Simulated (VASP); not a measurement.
# Rb2PdC2 (P-3m1) in VASP: further runs

The runs below take Rb2PdC2 through single point, with r2SCAN.

All numbers are computed with VASP 6.6.1; they aren't measurements. Logs are shortened: lines on timing, memory, paths and dates and some standing lists are left out, and cuts for length are marked.

## (1) The cell of the first run

It takes space group P-3m1 (No. 164, trigonal). The conventional cell has a = 5.078 Å, b = 5.078 Å, c = 5.215 Å, α = 90.00°, β = 90.00°, γ = 120.00°. Rb (site symmetry 3m) has 6 C at 2.97 to 3.41 Å and 3 Pd at 3.29 Å and 3 Rb at 3.69 Å within 3.9 Å. Within 2.6 Å of Pd (site symmetry -3m) lie 2 C at 1.98 Å. Within 1.7 Å of C (site symmetry 3m) lie 1 C at 1.25 Å.

## (2) Single point, r2SCAN (23.29 Å³/atom)

Input file POSCAR:

```
Rb2PdC2
1.0
    5.0776000943      0.0000000000      0.0000000000
   -2.5388000472      4.3973306719      0.0000000000
    0.0000000000      0.0000000000      5.2147707952
Rb Pd C
2 1 2
Direct
    0.3333333333      0.6666666667      0.2850761811
    0.6666666667      0.3333333333      0.7149238189
    0.0000000000      0.0000000000      0.0000000000
    0.0000000000      0.0000000000      0.3798228606
    0.0000000000      0.0000000000      0.6201771394
```

Input file INCAR.step1:

```
SYSTEM = Rb2PdC2
PREC = Accurate
ENCUT = 520
ISMEAR = 0
SIGMA = 0.02
LREAL = .FALSE.
LASPH = .TRUE.
NELM = 60
NBANDS = 26
GGA = PE
ALGO = Normal
EDIFF = 1E-4
LWAVE = .TRUE.
LCHARG = .FALSE.
```

Input file INCAR.step2:

```
SYSTEM = Rb2PdC2
PREC = Accurate
ENCUT = 520
EDIFF = 1E-6
ISMEAR = 0
SIGMA = 0.02
LREAL = .FALSE.
LASPH = .TRUE.
NELM = 60
ALGO = Normal
ISIF = 2
LWAVE = .FALSE.
LCHARG = .TRUE.
METAGGA = R2SCAN
LMIXTAU = .TRUE.
LELF = .TRUE.
LVHAR = .TRUE.
NBANDS = 26
ISTART = 1
```

Input file KPOINTS:

```
regular mesh
0
G
  6 6 6
  0 0 0
```

Potentials or basis: VASP PAW PBE potentials, release 64 (Rb_sv, Pd, C).

On the command line:

```
$ cat potpaw_PBE.64/Rb_sv/POTCAR potpaw_PBE.64/Pd/POTCAR potpaw_PBE.64/C/POTCAR > POTCAR
$ cp INCAR.step1 INCAR
$ mpirun -np 1 vasp_std > vasp.out
$ cp INCAR.step2 INCAR
$ mpirun -np 1 vasp_std > vasp.out
```

OUTCAR:

```text
SYSTEM = Rb2PdC2
   PREC = Accurate
   ENCUT = 520
   EDIFF = 1E-6
   ISMEAR = 0
   LREAL = .FALSE.
   LASPH = .TRUE.
   NELM = 60
   ISIF = 2
   METAGGA = R2SCAN
   ISTART = 1

 ion  position               nearest neighbor table
   1  0.333  0.667  0.285-   4 2.97   4 2.97   4 2.97   3 3.29   3 3.29   3 3.29   5 3.41   5 3.41
                             5 3.41   2 3.69   2 3.69   2 3.69   2 4.18   2 4.18   2 4.18
   2  0.667  0.333  0.715-   5 2.97   5 2.97   5 2.97   3 3.29   3 3.29   3 3.29   4 3.41   4 3.41
                             4 3.41   1 3.69   1 3.69   1 3.69   1 4.18   1 4.18   1 4.18
   3  0.000  0.000  0.000-   4 1.98   5 1.98   1 3.29   2 3.29   2 3.29   1 3.29   2 3.29   1 3.29

   4  0.000  0.000  0.380-   5 1.25   3 1.98   1 2.97   1 2.97   1 2.97   2 3.41   2 3.41   2 3.41

   5  0.000  0.000  0.620-   4 1.25   3 1.98   2 2.97   2 2.97   2 2.97   1 3.41   1 3.41   1 3.41

  LATTYP: Found a hexagonal cell.
 ALAT       =     5.0776000943
 C/A-ratio  =     1.0270148689

  Lattice vectors:

 A1 = (   5.0776000943,   0.0000000000,   0.0000000000)
 A2 = (  -2.5388000472,   4.3973306719,   0.0000000000)
 A3 = (   0.0000000000,   0.0000000000,   5.2147707952)

Analysis of symmetry for initial positions (statically):
=====================================================================
 Subroutine PRICEL returns:
 Original cell was already a primitive cell.

 Routine SETGRP: Setting up the symmetry group for a
 hexagonal supercell.

 Subroutine GETGRP returns: Found 12 space group operations
 (whereof 12 operations were pure point group operations)
 out of a pool of 24 trial point group operations.

The static configuration has the point symmetry D_3d.

Analysis of symmetry for dynamics (positions and initial velocities):
=====================================================================
 Subroutine PRICEL returns:
 Original cell was already a primitive cell.

 Routine SETGRP: Setting up the symmetry group for a
 hexagonal supercell.

 Subroutine GETGRP returns: Found 12 space group operations
 (whereof 12 operations were pure point group operations)
 out of a pool of 24 trial point group operations.

The dynamic configuration has the point symmetry D_3d.

 Subroutine INISYM returns: Found 12 space group operations
 (whereof 12 operations are pure point group operations),
 and found     1 'primitive' translations

----------------------------------------------------------------------------------------

                                     Primitive cell

  volume of cell :     116.4348

  direct lattice vectors                    reciprocal lattice vectors
     5.077600094  0.000000000  0.000000000     0.196943434  0.113705345  0.000000000
    -2.538800047  4.397330672  0.000000000     0.000000000  0.227410689  0.000000000
     0.000000000  0.000000000  5.214770795     0.000000000  0.000000000  0.191762982

  length of vectors
     5.077600094  5.077600094  5.214770795     0.227410689  0.227410689  0.191762982

  position of ions in fractional coordinates (direct lattice)
     0.333333333  0.666666667  0.285076181
     0.666666667  0.333333333  0.714923819
     0.000000000  0.000000000  0.000000000
     0.000000000  0.000000000  0.379822861
     0.000000000  0.000000000  0.620177139

  ion indices of the primitive-cell ions
   primitive index   ion index
                 1           1
                 2           2
                 3           3
                 4           4
                 5           5

----------------------------------------------------------------------------------------

 KPOINTS: regular mesh

Automatic generation of k-mesh.
 Grid dimensions read from file:
 generate k-points for:    6    6    6

 Generating k-lattice:

  Cartesian coordinates                     Fractional coordinates (reciprocal lattice)
     0.032823906  0.018950891  0.000000000     0.166666667  0.000000000  0.000000000
     0.000000000  0.037901782  0.000000000     0.000000000  0.166666667  0.000000000
     0.000000000  0.000000000  0.031960497     0.000000000  0.000000000  0.166666667

  Length of vectors
     0.037901782  0.037901782  0.031960497

  Shift w.r.t. Gamma in fractional coordinates (k-lattice)
     0.000000000  0.000000000  0.000000000

 Subroutine IBZKPT returns following result:
 ===========================================

 Found     34 irreducible k-points:

 Following reciprocal coordinates:
            Coordinates               Weight
  0.000000  0.000000  0.000000      1.000000
  0.166667  0.000000  0.000000      6.000000
  0.333333  0.000000  0.000000      6.000000
  0.500000  0.000000  0.000000      3.000000
  0.166667  0.166667  0.000000      6.000000
  0.333333  0.166667  0.000000     12.000000
[... 16 lines left out ...]
  0.500000  0.000000  0.333333      6.000000
  0.166667  0.166667  0.333333     12.000000
 [... further k-points ...]
   k-points           NKPTS =     34   k-points in BZ     NKDIM =     34   number of bands    NBANDS=     26
   number of dos      NEDOS =    301   number of ions     NIONS =      5
   total plane-waves  NPLWV =  64000
   dimension x,y,z NGX =    40 NGY =   40 NGZ =   40
   dimension x,y,z NGXF=    80 NGYF=   80 NGZF=   80
   ions per type =               2   1   2
   NGX,Y,Z   is equivalent  to a cutoff of  13.10, 13.10, 12.75 a.u.
   NGXF,Y,Z  is equivalent  to a cutoff of  26.19, 26.19, 25.50 a.u.
 SYSTEM =  Rb2PdC2
   PREC   = accura    normal or accurate (medium, high low for compatibility)
   ISTART =      1    job   : 0-new  1-cont  2-samecut
   ICHARG =      0    charge: 1-file 2-atom 10-const
   ISPIN  =      1    spin polarized calculation?
   LNONCOLLINEAR =      F non collinear calculations
   LSORBIT =      F    spin-orbit coupling
   LASPH  =      T    aspherical Exc in radial PAW
   ENCUT  =  520.0 eV  38.22 Ry    6.18 a.u.   9.44  9.44  9.70*2*pi/ulx,y,z
   NELM   =     60;   NELMIN=  2; NELMDL=  0     # of ELM steps
   EDIFF  = 0.1E-05   stopping-criterion for ELM
   LREAL  =      F    real-space projection
   EDIFFG = 0.1E-04   stopping-criterion for IOM
   NSW    =      0    number of steps for IOM
   IBRION =     -1    ionic relax: 0-MD 1-quasi-New 2-CG
   NFREE  =      0    steps in history (QN), initial steepest desc. (CG)
   ISIF   =      2    stress and relaxation
   ISYM   =      2    0-nonsym 1-usesym 2-fastsym
   POTIM  = 0.5000    time-step for ionic-motion
   TEBEG  =    0.0;   TEEND  =   0.0 temperature during run
   PSTRESS=    0.0 pullay stress
   NELECT =      36.0000    total number of electrons
   NUPDOWN=      -1.0000    fix difference up-down
   EMIN   =  10.00;   EMAX   =-10.00  energy-range for DOS
   EFERMI =   0.00;   METHOD = LEGACY
   ISMEAR =     0;   SIGMA  =   0.02  broadening in eV -4-tet -1-fermi 0-gaus
   EFERMI_NEDOS =   21; number of points for ismear=-14 and -15
   IALGO  =     38    algorithm
   IMIX   =      4    mixing-type and parameters
     AMIX     =   0.40;   BMIX     =  1.00
     AMIX_MAG =   1.60;   BMIX_MAG =  1.00
  volume/ion in A,a.u.               =      23.29       157.15
  Fermi-wavevector in a.u.,A,eV,Ry     =   1.107001  2.091929 16.673279  1.225451
  Thomas-Fermi vector in A             =   2.243510
   LORBIT       =      0    0 simple, 1 ext, 2 COOP (PROOUT), +10 PAW based schemes
   METAGGA = R2SCAN    functional components
   LHFCALC =     F    Hartree Fock is set to
   AEXX    =    0.0000 exact exchange contribution
   IVDW    =     0    specifies the selected vdW correction
   LEPSILON=     F    determine dielectric tensor
   LRPA    =     F    only Hartree local field effects (RPA)
 non-spin polarized calculation
 Gauss-broadening in eV      SIGMA  =   0.02
  energy-cutoff  :      520.00
  volume of cell :      116.43
 maximum number of plane-waves:      3187
 NGX is ok and might be reduce to    40
   NGX = 19   NGY = 19   NGZ = 19

 number of electron      36.0000004 magnetization

 Free energy of the ion-electron system (eV)
  ---------------------------------------------------
  ext. energy  EPLUGINS =         0.00000000
  ---------------------------------------------------
  free energy    TOTEN  =       -70.69492066 eV

  energy without entropy =      -70.69492066  energy(sigma->0) =      -70.69492066

 E-fermi :   1.9345     XC(G=0):  -9.1892

 val. band max:        1.7415086973   @ k =   0.5000   0.0000   0.5000
 cond. band min:       3.5851540969   @ k =   0.5000   0.0000   0.5000
 fundamental gap:      1.8436453997
 Fermi energy:         1.9344740915

 k-point     1 :       0.0000    0.0000    0.0000
  band No.  band energies     occupation
      1     -25.8812      2.00000
      2     -25.7485      2.00000
      3     -12.4135      2.00000
      4      -9.7367      2.00000
      5      -9.5795      2.00000
      6      -9.5795      2.00000
[... 18 lines left out ...]
     25       8.5397      0.00000
     26       8.5397      0.00000

 k-point     2 :       0.1667    0.0000    0.0000
  band No.  band energies     occupation
      1     -25.8721      2.00000
      2     -25.7555      2.00000
      3     -12.4512      2.00000
      4      -9.7263      2.00000
      5      -9.6170      2.00000
      6      -9.5976      2.00000
[... 18 lines left out ...]
     25       8.8563      0.00000
     26       9.3259      0.00000

 k-point     3 :       0.3333    0.0000    0.0000
  band No.  band energies     occupation
      1     -25.8495      2.00000
      2     -25.7740      2.00000
      3     -12.5278      2.00000
      4      -9.7073      2.00000
      5      -9.6798      2.00000
      6      -9.5403      2.00000
[... 572 lines left out ...]
 k-point    23 :       0.5000    0.0000    0.3333
  band No.  band energies     occupation
      1     -25.8258      2.00000
      2     -25.7942      2.00000
      3     -12.4626      2.00000
      4      -9.8287      2.00000
      5      -9.6448      2.00000
      6      -9.6380      2.00000
[... 18 lines left out ...]
     25       8.6113      0.00000
     26       8.7868      0.00000

 k-point    24 :       0.1667    0.1667    0.3333
  band No.  band energies     occupation
      1     -25.8434      2.00000
      2     -25.7799      2.00000
      3     -12.4105      2.00000
      4      -9.8063      2.00000
      5      -9.6403      2.00000
      6      -9.4943      2.00000
[... 18 lines left out ...]
     25       8.4190      0.00000
     26       9.0136      0.00000

 [... further k-points ...]

------------------------ aborting loop because EDIFF is reached ----------------------------------------

  FORCE on cell =-STRESS in cart. coord.  units (eV):
  Direction    XX          YY          ZZ          XY          YZ          ZX
  --------------------------------------------------------------------------------------
  -------------------------------------------------------------------------------------
  Total        3.3912768      3.3912768      3.4343346     -0.0000000      0.0000000     -0.0000000
  in kB       46.6649681     46.6649681     47.2574572     -0.0000000      0.0000000     -0.0000000
  external PRESSURE =      46.8624645 kB  Pullay stress =       0.0000000 kB

 VOLUME and BASIS-vectors are now :
 -----------------------------------------------------------------------------
  energy-cutoff  :      520.00
  volume of cell :      116.43
      direct lattice vectors                 reciprocal lattice vectors
     5.077600094  0.000000000  0.000000000     0.196943434  0.113705345  0.000000000
    -2.538800047  4.397330672  0.000000000     0.000000000  0.227410689  0.000000000
     0.000000000  0.000000000  5.214770795     0.000000000  0.000000000  0.191762982

 POSITION                                       TOTAL-FORCE (eV/Angst)
 -----------------------------------------------------------------------------------
     -0.00000      2.93155      1.48661         0.000000      0.000000      0.005237
      2.53880      1.46578      3.72816        -0.000000      0.000000     -0.005237
      0.00000      0.00000      0.00000        -0.000000      0.000000      0.000000
      0.00000      0.00000      1.98069        -0.000000      0.000000     -0.201399
      0.00000      0.00000      3.23408        -0.000000     -0.000000      0.201399
 -----------------------------------------------------------------------------------
    total drift:                                0.000000      0.000000     -0.000000

  FREE ENERGIE OF THE ION-ELECTRON SYSTEM (eV)
  ---------------------------------------------------
  free  energy   TOTEN  =       -70.6949206627 eV

  energy  without entropy=      -70.6949206627  energy(sigma->0) =      -70.69492066
```

Run time: 3.7 min. Hardware: 1 thread of Intel Xeon 6975P-C (Granite Rapids), shared host; peak memory 0.32 GiB.

Results:

| Property | Result |
| --- | --- |
| Free energy | -70.6949 eV |
| Pressure | 4.7 GPa |
| Largest force | 0.201 eV/Å |
| Band gap on the k mesh | 1.84 eV |

Forces on the atoms (eV/Å):
```
Rb   0.000  0.000  0.005
Rb   0.000  0.000 -0.005
Pd   0.000  0.000  0.000
C    0.000  0.000 -0.201
C    0.000  0.000  0.201
```

Caveat: the cell stands under pressure; the PAW data sets were made with another functional, which shifts forces and pressure a little. A k mesh can miss the band edges.

## (3) Single point, r2SCAN (24.08 Å³/atom)

This run uses another cell than the first one, of 24.08 Å³/atom.

Input file POSCAR:

```
Rb2PdC2
1.0
    5.1558181806      0.0000000000      0.0000000000
   -2.5779090903      4.4650695217      0.0000000000
    0.0000000000      0.0000000000      5.2301692661
Rb Pd C
2 1 2
Direct
    0.3333333333      0.6666666667      0.2846740327
    0.6666666667      0.3333333333      0.7153259673
    0.0000000000      0.0000000000      0.0000000000
    0.0000000000      0.0000000000      0.3799315812
    0.0000000000      0.0000000000      0.6200684188
```

Input file INCAR.step1:

```
PREC = Accurate
ENCUT = 520
ISMEAR = 0
SIGMA = 0.02
LREAL = F
LASPH = T
NELM = 80
NBANDS = 26
GGA = PE
ALGO = Normal
EDIFF = 1E-4
LWAVE = T
LCHARG = F
```

Input file INCAR.step2:

```
PREC = Accurate
ENCUT = 520
EDIFF = 1E-7
ISMEAR = 0
SIGMA = 0.02
LREAL = F
LASPH = T
NELM = 80
ALGO = Normal
ISIF = 2
LWAVE = F
LCHARG = F
METAGGA = R2SCAN
LMIXTAU = T
NBANDS = 26
ISTART = 1
```

Input file KPOINTS:

```
Automatic mesh
0
Gamma
  6 6 6
```

Potentials or basis: VASP PAW PBE potentials, release 64 (Rb_sv, Pd, C).

On the command line:

```
$ cat potpaw_PBE.64/Rb_sv/POTCAR potpaw_PBE.64/Pd/POTCAR potpaw_PBE.64/C/POTCAR > POTCAR
$ cp INCAR.step1 INCAR
$ mpirun -np 1 vasp_std > vasp.out
$ cp INCAR.step2 INCAR
$ mpirun -np 1 vasp_std > vasp.out
```

It took 3.5 min on 1 thread of Intel Xeon 6975P-C (Granite Rapids), shared host; peak memory 0.32 GiB.

Results (log left out):

| Property | Result |
| --- | --- |
| Free energy | -70.7923 eV |
| Pressure | 3.2 GPa |
| Largest force | 0.199 eV/Å |
| Band gap on the k mesh | 1.81 eV |

Forces on the atoms (eV/Å):
```
Rb   0.000  0.000  0.005
Rb   0.000  0.000 -0.005
Pd   0.000  0.000  0.000
C    0.000  0.000 -0.199
C    0.000  0.000  0.199
```

Levels at points of the mesh, in eV from the valence-band top:
```tsv
k point	band 16	band 17	band 18	band 19	band 20	band 21
(0.00, 0.00, 0.00)	-1.38	-1.27	-1.27	4.08	4.45	5.42
(0.50, 0.00, 0.00)	-1.36	-1.23	-0.48	2.70	3.56	4.68
(0.00, 0.00, 0.50)	-1.20	-0.04	-0.04	2.55	2.55	4.48
(0.50, 0.00, 0.50)	-0.82	-0.05	0.00	1.81	3.14	5.18
```

Caveat: the cell stands under pressure; the PAW data sets were made with another functional, which shifts forces and pressure a little.

## (4) Single point, r2SCAN (24.87 Å³/atom)

This run uses another cell than the first one, of 24.87 Å³/atom.

Input file POSCAR:

```
Rb2PdC2
1.0
    5.2330475188      0.0000000000      0.0000000000
   -2.6165237594      4.5319520905      0.0000000000
    0.0000000000      0.0000000000      5.2443061409
Rb Pd C
2 1 2
Direct
    0.3333333333      0.6666666667      0.2843068225
    0.6666666667      0.3333333333      0.7156931775
    0.0000000000      0.0000000000      0.0000000000
    0.0000000000      0.0000000000      0.3800325439
    0.0000000000      0.0000000000      0.6199674561
```

Input file INCAR.step1:

```
SYSTEM = Rb2PdC2
  PREC = Accurate
  ENCUT = 520
  ISMEAR = 0
  SIGMA = 0.02
  LREAL = .False.
  LASPH = .True.
  NELM = 100
  NBANDS = 26
  GGA = PE
  ALGO = Normal
  EDIFF = 1E-4
  LWAVE = .True.
  LCHARG = .False.
```

Input file INCAR.step2:

```
SYSTEM = Rb2PdC2
  PREC = Accurate
  ENCUT = 520
  EDIFF = 1E-7
  ISMEAR = 0
  SIGMA = 0.02
  LREAL = .False.
  LASPH = .True.
  NELM = 100
  ALGO = Normal
  ISIF = 2
  LWAVE = .False.
  LCHARG = .True.
  METAGGA = R2SCAN
  LMIXTAU = .True.
  LELF = .True.
  LVHAR = .True.
  NBANDS = 26
  ISTART = 1
```

Input file KPOINTS:

```
Automatic mesh
0
Gamma
  6 6 6
  0 0 0
```

On the command line:

```
$ cat potpaw_PBE.64/Rb_sv/POTCAR potpaw_PBE.64/Pd/POTCAR potpaw_PBE.64/C/POTCAR > POTCAR
$ cp INCAR.step1 INCAR
$ mpirun -np 1 vasp_std > vasp.out
$ cp INCAR.step2 INCAR
$ mpirun -np 1 vasp_std > vasp.out
```

Wall time 3.1 min (1 thread of Intel Xeon 6975P-C (Granite Rapids), shared host); peak memory 0.32 GiB.

It converged, with:

| Item | Value |
| --- | --- |
| Free energy | -70.8563 eV |
| Pressure | 2.0 GPa |
| Largest force | 0.196 eV/Å |
| Band gap on the k mesh | 1.77 eV |

Forces on the atoms (eV/Å):
```
Rb   0.000  0.000  0.004
Rb   0.000  0.000 -0.004
Pd   0.000  0.000  0.000
C    0.000  0.000 -0.196
C    0.000  0.000  0.196
```

Levels at points of the mesh, in eV from the valence-band top:
```
           k point  band 14  band 15  band 16  band 17  band 18  band 19  band 20  band 21  band 22  band 23
(0.00, 0.00, 0.00)    -2.01    -2.01    -1.38    -1.25    -1.25     4.01     4.27     5.39     5.39     5.74
(0.50, 0.00, 0.00)    -2.05    -1.94    -1.33    -1.20    -0.51     2.63     3.50     4.63     5.81     6.15
(0.00, 0.00, 0.50)    -1.26    -1.26    -1.20    -0.03    -0.03     2.54     2.54     4.32     4.95     6.45
(0.50, 0.00, 0.50)    -1.29    -1.22    -0.83    -0.03     0.00     1.77     3.07     5.07     5.22     5.66
```

Caveat: the PAW data sets were made with another functional, which shifts forces and pressure a little. A k mesh can miss the band edges.

## (5) Overview

```tsv
cell	gap on the mesh (eV)	pressure (GPa)	largest force (eV/Å)
a = 5.078, b = 5.078, c = 5.215 Å, angles 90.0, 90.0, 120.0°, 5 atoms	1.84	4.7	0.20
a = 5.156, b = 5.156, c = 5.230 Å, angles 90.0, 90.0, 120.0°, 5 atoms	1.81	3.2	0.20
a = 5.233, b = 5.233, c = 5.244 Å, angles 90.0, 90.0, 120.0°, 5 atoms	1.77	2.0	0.20
```

Alike in all rows: task single point; level r2SCAN; potentials or basis VASP PAW PBE potentials, release 64 (Rb_sv, Pd, C); no spin polarisation; k mesh 6 × 6 × 6; cutoff (eV) 520; smearing gaussian 0.02 eV.

Caveats: the PAW data sets were made with another functional, which shifts forces and pressure a little; the cell stands under pressure (at least some runs).

Absolute energies hang on the potentials; compare differences alone.
